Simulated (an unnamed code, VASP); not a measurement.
# P2W: VASP beside the unnamed code, part 2 of 2

One calculation is typed for both programs; each brings its own data sets and cutoff. How far apart do they land?

VASP 6.6.1 and the unnamed code.

So far: Starting point; the unnamed code: zone-centre phonons, PBEsol; VASP: zone-centre phonons, PBEsol.

### Step 3. VASP: zone-centre phonons, PBEsol (continued)

Level of this step: PBEsol; plane waves and PAW (W, P) (VASP).

Numbers of over 12 decimals in the logs are rounded to 6 here.

OUTCAR, selected parts (step 3):

```text
ion  position               nearest neighbor table
   1  0.093  0.907  0.500-   5 2.47   5 2.47   3 2.48   6 2.48   6 2.48   4 2.48   4 2.48   2 3.23
                             2 3.23
   2  0.907  0.093  0.000-   6 2.47   6 2.47   4 2.48   5 2.48   5 2.48   3 2.48   3 2.48   1 3.23
                             1 3.23
   3  0.297  0.703  0.300-   5 2.16   1 2.48   2 2.48   2 2.48
   4  0.703  0.297  0.800-   6 2.16   2 2.48   1 2.48   1 2.48
   5  0.430  0.570  0.617-   3 2.16   1 2.47   1 2.47   2 2.48   2 2.48   6 2.93   6 2.93
   6  0.570  0.430  0.117-   4 2.16   2 2.47   2 2.47   1 2.48   1 2.48   5 2.93   5 2.93

  LATTYP: Found a base centered orthorhombic cell.
 ALAT       =     3.1466897184
 B/A-ratio  =     3.5381096302
 C/A-ratio  =     1.5740790381

 Subroutine GETGRP returns: Found  4 space group operations
 (whereof  2 operations were pure point group operations)

The static configuration has the point symmetry C_1h.
 The point group associated with its full space group is C_2v.

 Found    215 irreducible k-points:

   k-points           NKPTS =    215   k-points in BZ     NKDIM =    215   number of bands    NBANDS=     22

   dimension x,y,z NGX =    40 NGY =   40 NGZ =   36
   dimension x,y,z NGXF=    80 NGYF=   80 NGZF=   72

   ENCUT  =  450.0 eV  33.07 Ry    5.75 a.u.  10.01 10.01  8.57*2*pi/ulx,y,z

   NELECT =      32.0000    total number of electrons

 k-points in reciprocal lattice and weights: Automatic mesh
   0.00000000  0.00000000  0.00000000       0.001
   0.08333333  0.00000000  0.00000000       0.003
   0.16666667  0.00000000  0.00000000       0.003
   0.25000000  0.00000000  0.00000000       0.003
   0.33333333 -0.00000000  0.00000000       0.003
   0.41666667  0.00000000  0.00000000       0.003
   0.50000000  0.00000000  0.00000000       0.002
   0.08333333  0.08333333  0.00000000       0.002
   0.16666667  0.08333333  0.00000000       0.003
[...]
-----------------------------------------------------------------------------------
    total drift:                               -0.000000      0.000000      0.000364

 Eigenvectors and eigenvalues of the dynamical matrix
 ----------------------------------------------------

   1 f  =   16.206176 THz   101.826405 2PiTHz  540.579831 cm-1    67.023327 meV
             X         Y         Z           dx          dy          dz
      1.573345  4.530131  2.478577     0.000000   -0.034114   -0.030448
      1.573345 -4.530131  0.002008     0.000000   -0.034114    0.030448
      1.573345  2.260526  1.483535    -0.000000   -0.310046    0.318411
      1.573345 -2.260526  3.960104     0.000000   -0.310046   -0.318411
      1.573345  0.781627  3.056485    -0.000000    0.393185   -0.381838
      1.573345 -0.781627  0.579916     0.000000    0.393185    0.381838

   2 f  =   15.329010 THz    96.315011 2PiTHz  511.320741 cm-1    63.395664 meV
             X         Y         Z           dx          dy          dz
      1.573345  4.530131  2.478577     0.000000   -0.031715    0.023393
      1.573345 -4.530131  0.002008     0.000000    0.031715    0.023393
      1.573345  2.260526  1.483535    -0.000000   -0.290664    0.329419
      1.573345 -2.260526  3.960104     0.000000    0.290664    0.329419
      1.573345  0.781627  3.056485    -0.000000    0.395198   -0.386346
      1.573345 -0.781627  0.579916    -0.000000   -0.395198   -0.386346

   3 f  =   13.484838 THz    84.727734 2PiTHz  449.805768 cm-1    55.768782 meV
             X         Y         Z           dx          dy          dz
      1.573345  4.530131  2.478577     0.000000   -0.043664    0.015669
      1.573345 -4.530131  0.002008     0.000000   -0.043664   -0.015669
      1.573345  2.260526  1.483535    -0.000000    0.407303    0.341195
      1.573345 -2.260526  3.960104     0.000000    0.407303   -0.341195
      1.573345  0.781627  3.056485    -0.000000   -0.300983   -0.353479
      1.573345 -0.781627  0.579916     0.000000   -0.300983    0.353479

   4 f  =   11.876637 THz    74.623111 2PiTHz  396.161970 cm-1    49.117802 meV
             X         Y         Z           dx          dy          dz
      1.573345  4.530131  2.478577    -0.000000   -0.034384    0.118205
      1.573345 -4.530131  0.002008    -0.000000    0.034384    0.118205
      1.573345  2.260526  1.483535     0.000000   -0.553030   -0.405014
      1.573345 -2.260526  3.960104     0.000000    0.553030   -0.405014
      1.573345  0.781627  3.056485     0.000000    0.035540    0.117064
      1.573345 -0.781627  0.579916    -0.000000   -0.035540    0.117064

   5 f  =   10.972639 THz    68.943122 2PiTHz  366.007830 cm-1    45.379167 meV
             X         Y         Z           dx          dy          dz
      1.573345  4.530131  2.478577     0.000000    0.232600   -0.143193
      1.573345 -4.530131  0.002008     0.000000    0.232600    0.143193
      1.573345  2.260526  1.483535     0.000000   -0.259222   -0.331603
      1.573345 -2.260526  3.960104    -0.000000   -0.259222    0.331603
      1.573345  0.781627  3.056485     0.000000   -0.307491   -0.392028
      1.573345 -0.781627  0.579916    -0.000000   -0.307491    0.392028

   6 f  =   10.742736 THz    67.498598 2PiTHz  358.339087 cm-1    44.428364 meV
             X         Y         Z           dx          dy          dz
      1.573345  4.530131  2.478577    -0.000000   -0.110973   -0.143251
      1.573345 -4.530131  0.002008    -0.000000    0.110973   -0.143251
      1.573345  2.260526  1.483535     0.000000    0.133963   -0.052417
      1.573345 -2.260526  3.960104    -0.000000   -0.133963   -0.052417
      1.573345  0.781627  3.056485    -0.000000    0.534190    0.401386
      1.573345 -0.781627  0.579916     0.000000   -0.534190    0.401386

   7 f  =    9.852707 THz    61.906382 2PiTHz  328.650917 cm-1    40.747502 meV
             X         Y         Z           dx          dy          dz
      1.573345  4.530131  2.478577    -0.305689    0.000000    0.000000
      1.573345 -4.530131  0.002008    -0.305689    0.000000   -0.000000
      1.573345  2.260526  1.483535     0.118226   -0.000000    0.000000
      1.573345 -2.260526  3.960104     0.118226   -0.000000    0.000000
      1.573345  0.781627  3.056485     0.626559   -0.000000    0.000000
      1.573345 -0.781627  0.579916     0.626559   -0.000000    0.000000

   8 f  =    8.752846 THz    54.995751 2PiTHz  291.963501 cm-1    36.198844 meV
             X         Y         Z           dx          dy          dz
      1.573345  4.530131  2.478577    -0.000000    0.260393    0.207890
      1.573345 -4.530131  0.002008     0.000000    0.260393   -0.207890
      1.573345  2.260526  1.483535    -0.000000   -0.327476    0.372583
      1.573345 -2.260526  3.960104     0.000000   -0.327476   -0.372583
      1.573345  0.781627  3.056485    -0.000000   -0.306938    0.220698
      1.573345 -0.781627  0.579916     0.000000   -0.306938   -0.220698

   9 f  =    8.742921 THz    54.933393 2PiTHz  291.632453 cm-1    36.157800 meV
             X         Y         Z           dx          dy          dz
      1.573345  4.530131  2.478577     0.014498    0.000000    0.000000
      1.573345 -4.530131  0.002008    -0.014498    0.000000   -0.000000
      1.573345  2.260526  1.483535     0.147259   -0.000000    0.000000
      1.573345 -2.260526  3.960104    -0.147259   -0.000000   -0.000000
      1.573345  0.781627  3.056485     0.691451   -0.000000    0.000000
      1.573345 -0.781627  0.579916    -0.691451   -0.000000   -0.000000

  10 f  =    8.542908 THz    53.676672 2PiTHz  284.960724 cm-1    35.330611 meV
             X         Y         Z           dx          dy          dz
      1.573345  4.530131  2.478577    -0.000000   -0.125616    0.299119
      1.573345 -4.530131  0.002008     0.000000    0.125616    0.299119
      1.573345  2.260526  1.483535    -0.000000    0.300762   -0.392911
      1.573345 -2.260526  3.960104     0.000000   -0.300762   -0.392911
      1.573345  0.781627  3.056485    -0.000000    0.192543   -0.335915
      1.573345 -0.781627  0.579916     0.000000   -0.192543   -0.335915

  11 f  =    7.772285 THz    48.834708 2PiTHz  259.255527 cm-1    32.143574 meV
             X         Y         Z           dx          dy          dz
      1.573345  4.530131  2.478577    -0.119494    0.000000   -0.000000
      1.573345 -4.530131  0.002008     0.119494    0.000000   -0.000000
      1.573345  2.260526  1.483535    -0.681135   -0.000000    0.000000
      1.573345 -2.260526  3.960104     0.681135    0.000000    0.000000
      1.573345  0.781627  3.056485     0.147567   -0.000000    0.000000
      1.573345 -0.781627  0.579916    -0.147567    0.000000    0.000000

  12 f  =    7.756909 THz    48.738095 2PiTHz  258.742626 cm-1    32.079983 meV
             X         Y         Z           dx          dy          dz
      1.573345  4.530131  2.478577    -0.180453   -0.000000   -0.000000
      1.573345 -4.530131  0.002008    -0.180453   -0.000000   -0.000000
      1.573345  2.260526  1.483535     0.650396   -0.000000    0.000000
      1.573345 -2.260526  3.960104     0.650396   -0.000000   -0.000000
      1.573345  0.781627  3.056485    -0.210764   -0.000000    0.000000
      1.573345 -0.781627  0.579916    -0.210764   -0.000000   -0.000000

  13 f  =    5.237856 THz    32.910419 2PiTHz  174.716064 cm-1    21.662021 meV
             X         Y         Z           dx          dy          dz
      1.573345  4.530131  2.478577    -0.000000    0.685359    0.038694
      1.573345 -4.530131  0.002008     0.000000   -0.685359    0.038694
      1.573345  2.260526  1.483535     0.000000    0.035621   -0.085556
      1.573345 -2.260526  3.960104     0.000000   -0.035621   -0.085556
      1.573345  0.781627  3.056485     0.000000    0.141857   -0.008559
      1.573345 -0.781627  0.579916    -0.000000   -0.141857   -0.008559
    [... 43 further lines ...]
      1.573345  0.781627  3.056485    -0.000000    0.000008   -0.251017
      1.573345 -0.781627  0.579916    -0.000000   -0.000008   -0.251017

 ELASTIC MODULI CONTR FROM IONIC RELAXATION (kBar)
 Direction    XX          YY          ZZ          XY          YZ          ZX
 --------------------------------------------------------------------------------
 XX        -265.5425     67.7096   -173.3675     -0.0000      0.0000      0.0000
 YY          67.7096   -297.9368    -62.6424     -0.0000      0.0000      0.0000
 ZZ        -173.3675    -62.6424   -510.2397     -0.0000      0.0000     -0.0000
 XY          -0.0000     -0.0000     -0.0000   -191.1626     -0.0000     -0.0000
 YZ           0.0000      0.0000      0.0000     -0.0000   -314.9605      0.0000
 ZX           0.0000      0.0000     -0.0000     -0.0000      0.0000   -277.3535
 --------------------------------------------------------------------------------
```

The data set W keeps the semicore shell frozen, which is cheaper and a little less accurate.

### Step 4. Comparison

Known differences besides the PAW data sets themselves: the data sets hold 48 valence electrons in the unnamed code (default PAW (the set named soft_2) files) and 32 in VASP; the cutoff is 420 eV in the unnamed code and 450 eV in VASP; the unnamed code makes its cores anew for this functional, VASP keeps those of its PBE data sets; VASP leaves aspherical gradient terms in its spheres out (LASPH is not set), the unnamed code keeps them. Total energies have different zeros and are not compared.

Compared:

```tsv
quantity	unnamed code	VASP	difference
mode 4 (cm⁻¹)	164.1	165.1	-0.62 %
mode 5 (cm⁻¹)	171.5	171.8	-0.19 %
mode 6 (cm⁻¹)	174.1	174.7	-0.35 %
mode 7 (cm⁻¹)	256.1	258.7	-1.03 %
mode 8 (cm⁻¹)	256.6	259.3	-1.02 %
mode 9 (cm⁻¹)	283.2	285.0	-0.61 %
mode 10 (cm⁻¹)	288.2	291.6	-1.17 %
mode 11 (cm⁻¹)	290.3	292.0	-0.58 %
mode 12 (cm⁻¹)	325.3	328.7	-1.02 %
mode 13 (cm⁻¹)	355.0	358.3	-0.93 %
mode 14 (cm⁻¹)	362.9	366.0	-0.86 %
mode 15 (cm⁻¹)	393.1	396.2	-0.76 %
mode 16 (cm⁻¹)	444.4	449.8	-1.20 %
mode 17 (cm⁻¹)	511.6	511.3	+0.06 %
mode 18 (cm⁻¹)	539.8	540.6	-0.14 %
```

### Step 5. The unnamed code: zone-centre phonons, PBE

Second derivatives magnify differences that forces hide, and they need a tight electronic threshold. The cell compared in this pair holds 89.10 Å³, against 86.76 Å³ for the pair before.

input.yaml reads:

```yaml
crystal:
  lattice:
    - [1.5904678163, -5.6024857399, 0.0]
    - [1.5904678163, 5.6024857399, 0.0]
    - [0.0, 0.0, 4.9999309922]
  atoms:
    - { symbol: W, position: [0.0932494642, 0.9067505358, 0.4998603397] }
    - { symbol: W, position: [0.9067505358, 0.0932494642, 0.9998603397] }
    - { symbol: P, position: [0.2981986208, 0.7018013792, 0.3001433358] }
    - { symbol: P, position: [0.7018013792, 0.2981986208, 0.8001433358] }
    - { symbol: P, position: [0.4302668595, 0.5697331405, 0.6169963245] }
    - { symbol: P, position: [0.5697331405, 0.4302668595, 0.1169963245] }
hamiltonian:
  xc: pbe
  pseudopotentials: { kind: paw }
kpoints:
  mp_grid: { grid: [12, 12, 8] }
scf:
  occupations: { method: methfessel_paxton, width: 0.15 }
phonons:
  method: dfpt
  qpoints: [[0, 0, 0]]
```

Launch:

```bash
dft run input.yaml --threads 4 --pin off --max-ram 9216MiB --backend cpu --events-out ev --progress --plain --runs-dir out
```

The log of the run:

```text
[...]
Crystal: 6 atoms, lattice volume = 89.105 Å³
Basis set: ecut = 420 eV, 1743 PW (Γ), exchange–correlation on 80×80×72 points (8 copies of the dense FFT grid, shifted against one another)
Bands: 30, of which v1, the nominal top of the filled ones, is band 24 counted from 1 (23 counted from 0)
Symmetry: 4 space group operations
k-points: 320 of 1152 (irreducible under 2 space group operations, time reversal used)
[...]
k-point 2: bands = [... 20 lower, 13.7731, 14.0050, 14.0183, 14.8659, 15.7632, 16.4700, 16.7357, 17.6671, ... 2 higher]
  k-point 319: bands = [... 20 lower, 13.4715, 13.4715, 14.0773, 14.0773, 16.2038, 16.2038, 17.9188, 17.9188, ... 2 higher]
[...]
ASR residual: 3.659e-5 → 0.000e0 eV/Å²; symmetrization residual: 6.670e-6 eV/Å²
  ASR residual per site (eV/Å²): 3.66e-5 3.66e-5 1.65e-5 1.65e-5 1.16e-5 1.16e-5
[...]
--- Phonons (arbitrary-q DFPT): 1 explicit q-point ---
[...]
[key lines of the parts left out:]
SCF converged after 9 iterations
Free energy (F): -23794.779395 eV
Fermi energy:    15.244360 eV
```

Wall time 4.3 min (4 threads of Arm Neoverse V1, shared host); peak memory 2.9 GiB; 16 min of CPU time.

### Step 6. VASP: zone-centre phonons, PBE

The same cell, functional, mesh and smearing now go to VASP, with its own data sets and cutoff.

INCAR reads:

```
SYSTEM = P2W
PREC = Accurate
ENCUT = 450
EDIFF = 1E-08
NELM = 100
ISMEAR = 1
SIGMA = 0.15
LREAL = .FALSE.
ALGO = Normal
GGA = PE
NBANDS = 22
LORBIT = 11
LWAVE = .FALSE.
LCHARG = .FALSE.
KPAR = 4
IBRION = 8
ISIF = 2
```

POSCAR reads:

```
P2W
1.0
    1.5904678163     -5.6024857399      0.0000000000
    1.5904678163      5.6024857399      0.0000000000
    0.0000000000      0.0000000000      4.9999309922
W P
2 4
Direct
    0.0932494642      0.9067505358      0.4998603397
    0.9067505358      0.0932494642      0.9998603397
    0.2981986208      0.7018013792      0.3001433358
    0.7018013792      0.2981986208      0.8001433358
    0.4302668595      0.5697331405      0.6169963245
    0.5697331405      0.4302668595      0.1169963245
```

KPOINTS reads:

```
Automatic mesh
0
Gamma
12 12 8
0 0 0
```

Potentials, in the order of the species: W and P (PBE family, release 64).

Launch:

```bash
mpirun -np 4 vasp_std
```

The log of the run:

```text
[banner, memory and clock lines left out]
running    4 mpi-ranks, on    1 nodes
[...]
LDA part: xc-table for (Slater+PW92), standard interpolation
 POSCAR, INCAR and KPOINTS ok, starting setup
[...]
entering main loop
       N       E                     dE             d eps       ncg     rms          rms(c)
DAV:   1     0.104095195735E+03    0.10410E+03   -0.12758E+04  9460   0.115E+03
DAV:   2    -0.422560588121E+02   -0.14635E+03   -0.13763E+03 12098   0.247E+02
DAV:   3    -0.516947620700E+02   -0.94387E+01   -0.90659E+01 13132   0.551E+01
DAV:   4    -0.519137435291E+02   -0.21898E+00   -0.21732E+00 12906   0.895E+00
[...]
DAV:  16    -0.499210199085E+02    0.64030E-07   -0.23538E-08  9082   0.884E-04    0.509E-04
DAV:  17    -0.499210199389E+02   -0.30411E-07   -0.42028E-09  7826   0.430E-04    0.169E-04
DAV:  18    -0.499210199303E+02    0.85761E-08   -0.15092E-09  7568   0.231E-04
   1 F= -.49921020E+02 E0= -.49921026E+02  d E =0.184685E-04
 Linear response reoptimize wavefunctions to high precision
[...]
RMM:  10    -0.572342916312E-01   -0.47016E-06    0.10767E-08 26195   0.205E-04    0.454E-05
RMM:  11    -0.572342690221E-01    0.22609E-07    0.24400E-08 26910   0.836E-05    0.188E-05
RMM:  12    -0.572342624677E-01    0.65545E-08   -0.86389E-09 27571   0.431E-05    0.424E-06
 first order change of Fermi-energy   0.34540E+00
 force on displaced ion       5 direction 2 :   0.000 -18.006   3.319
 Linear response progress:
  Degree of freedom:   9/  9
       N       E                     dE             d eps       ncg     rms          rms(c)
RMM:   1    -0.649244978247E-01   -0.64924E-01    0.88618E-03 37182   0.147E+00
RMM:   2    -0.556951789441E-01    0.92293E-02   -0.50431E-03 23100   0.411E-01    0.250E-01
RMM:   3    -0.557426061736E-01   -0.47427E-04   -0.10597E-03 23856   0.142E-01    0.194E-01
RMM:   4    -0.557746138702E-01   -0.32008E-04   -0.17978E-04 23716   0.579E-02    0.106E-01
[...]
RMM:  11    -0.558873859139E-01    0.52154E-07    0.17376E-08 27018   0.939E-05    0.218E-05
RMM:  12    -0.558874065109E-01   -0.20597E-07   -0.11468E-07 27488   0.458E-05    0.488E-06
RMM:  13    -0.558874132195E-01   -0.67086E-08   -0.42196E-08 28166   0.332E-05    0.176E-06
 first order change of Fermi-energy   0.18876E+00
 force on displaced ion       5 direction 3 :   0.000   3.319 -17.796
 Linear response finished
```

Parts of OUTCAR (step 6):

```text
[... 1 part as in an earlier step ...]
```

### Step 7. Differences

Compared:

```tsv
quantity	unnamed code	VASP	difference
mode 4 (cm⁻¹)	158.9	159.3	-0.22 %
mode 5 (cm⁻¹)	167.6	167.6	-0.03 %
mode 6 (cm⁻¹)	170.4	170.5	-0.08 %
mode 7 (cm⁻¹)	251.3	253.0	-0.65 %
mode 8 (cm⁻¹)	251.4	253.2	-0.72 %
mode 9 (cm⁻¹)	279.3	280.6	-0.47 %
mode 10 (cm⁻¹)	279.7	281.1	-0.50 %
mode 11 (cm⁻¹)	285.6	286.5	-0.30 %
mode 12 (cm⁻¹)	315.1	316.6	-0.47 %
mode 13 (cm⁻¹)	346.4	347.6	-0.36 %
mode 14 (cm⁻¹)	351.1	351.8	-0.19 %
mode 15 (cm⁻¹)	382.5	383.8	-0.33 %
mode 16 (cm⁻¹)	433.1	437.0	-0.88 %
mode 17 (cm⁻¹)	502.9	500.9	+0.39 %
mode 18 (cm⁻¹)	530.5	529.5	+0.18 %
```

### Step 8. Outcome

```
difference in mode 16 (zone-centre phonons, PBEsol) : -1.2 %
difference in mode 16 (zone-centre phonons, PBE)    : -0.88 %
```

In words: The difference in mode 16 is -1.2 % (zone-centre phonons, PBEsol), within the 3 % picked in this series as the mark of a large difference. Differences of this kind measure data sets and numerical settings, not the functional's error against experiment.

[Lines on the potential files, build, host, timing and source positions are cut from VASP's logs without a mark.]

[Logs are printed without paths, hosts, clocks, repeated set-up lines and the standing remarks that a program may print on its own settings, such as how far it seeks lower states.]

[Hosts, paths, dates, database ids (printed as entryN), source tags and the programs' standing remarks are cut or masked in the printed files.]
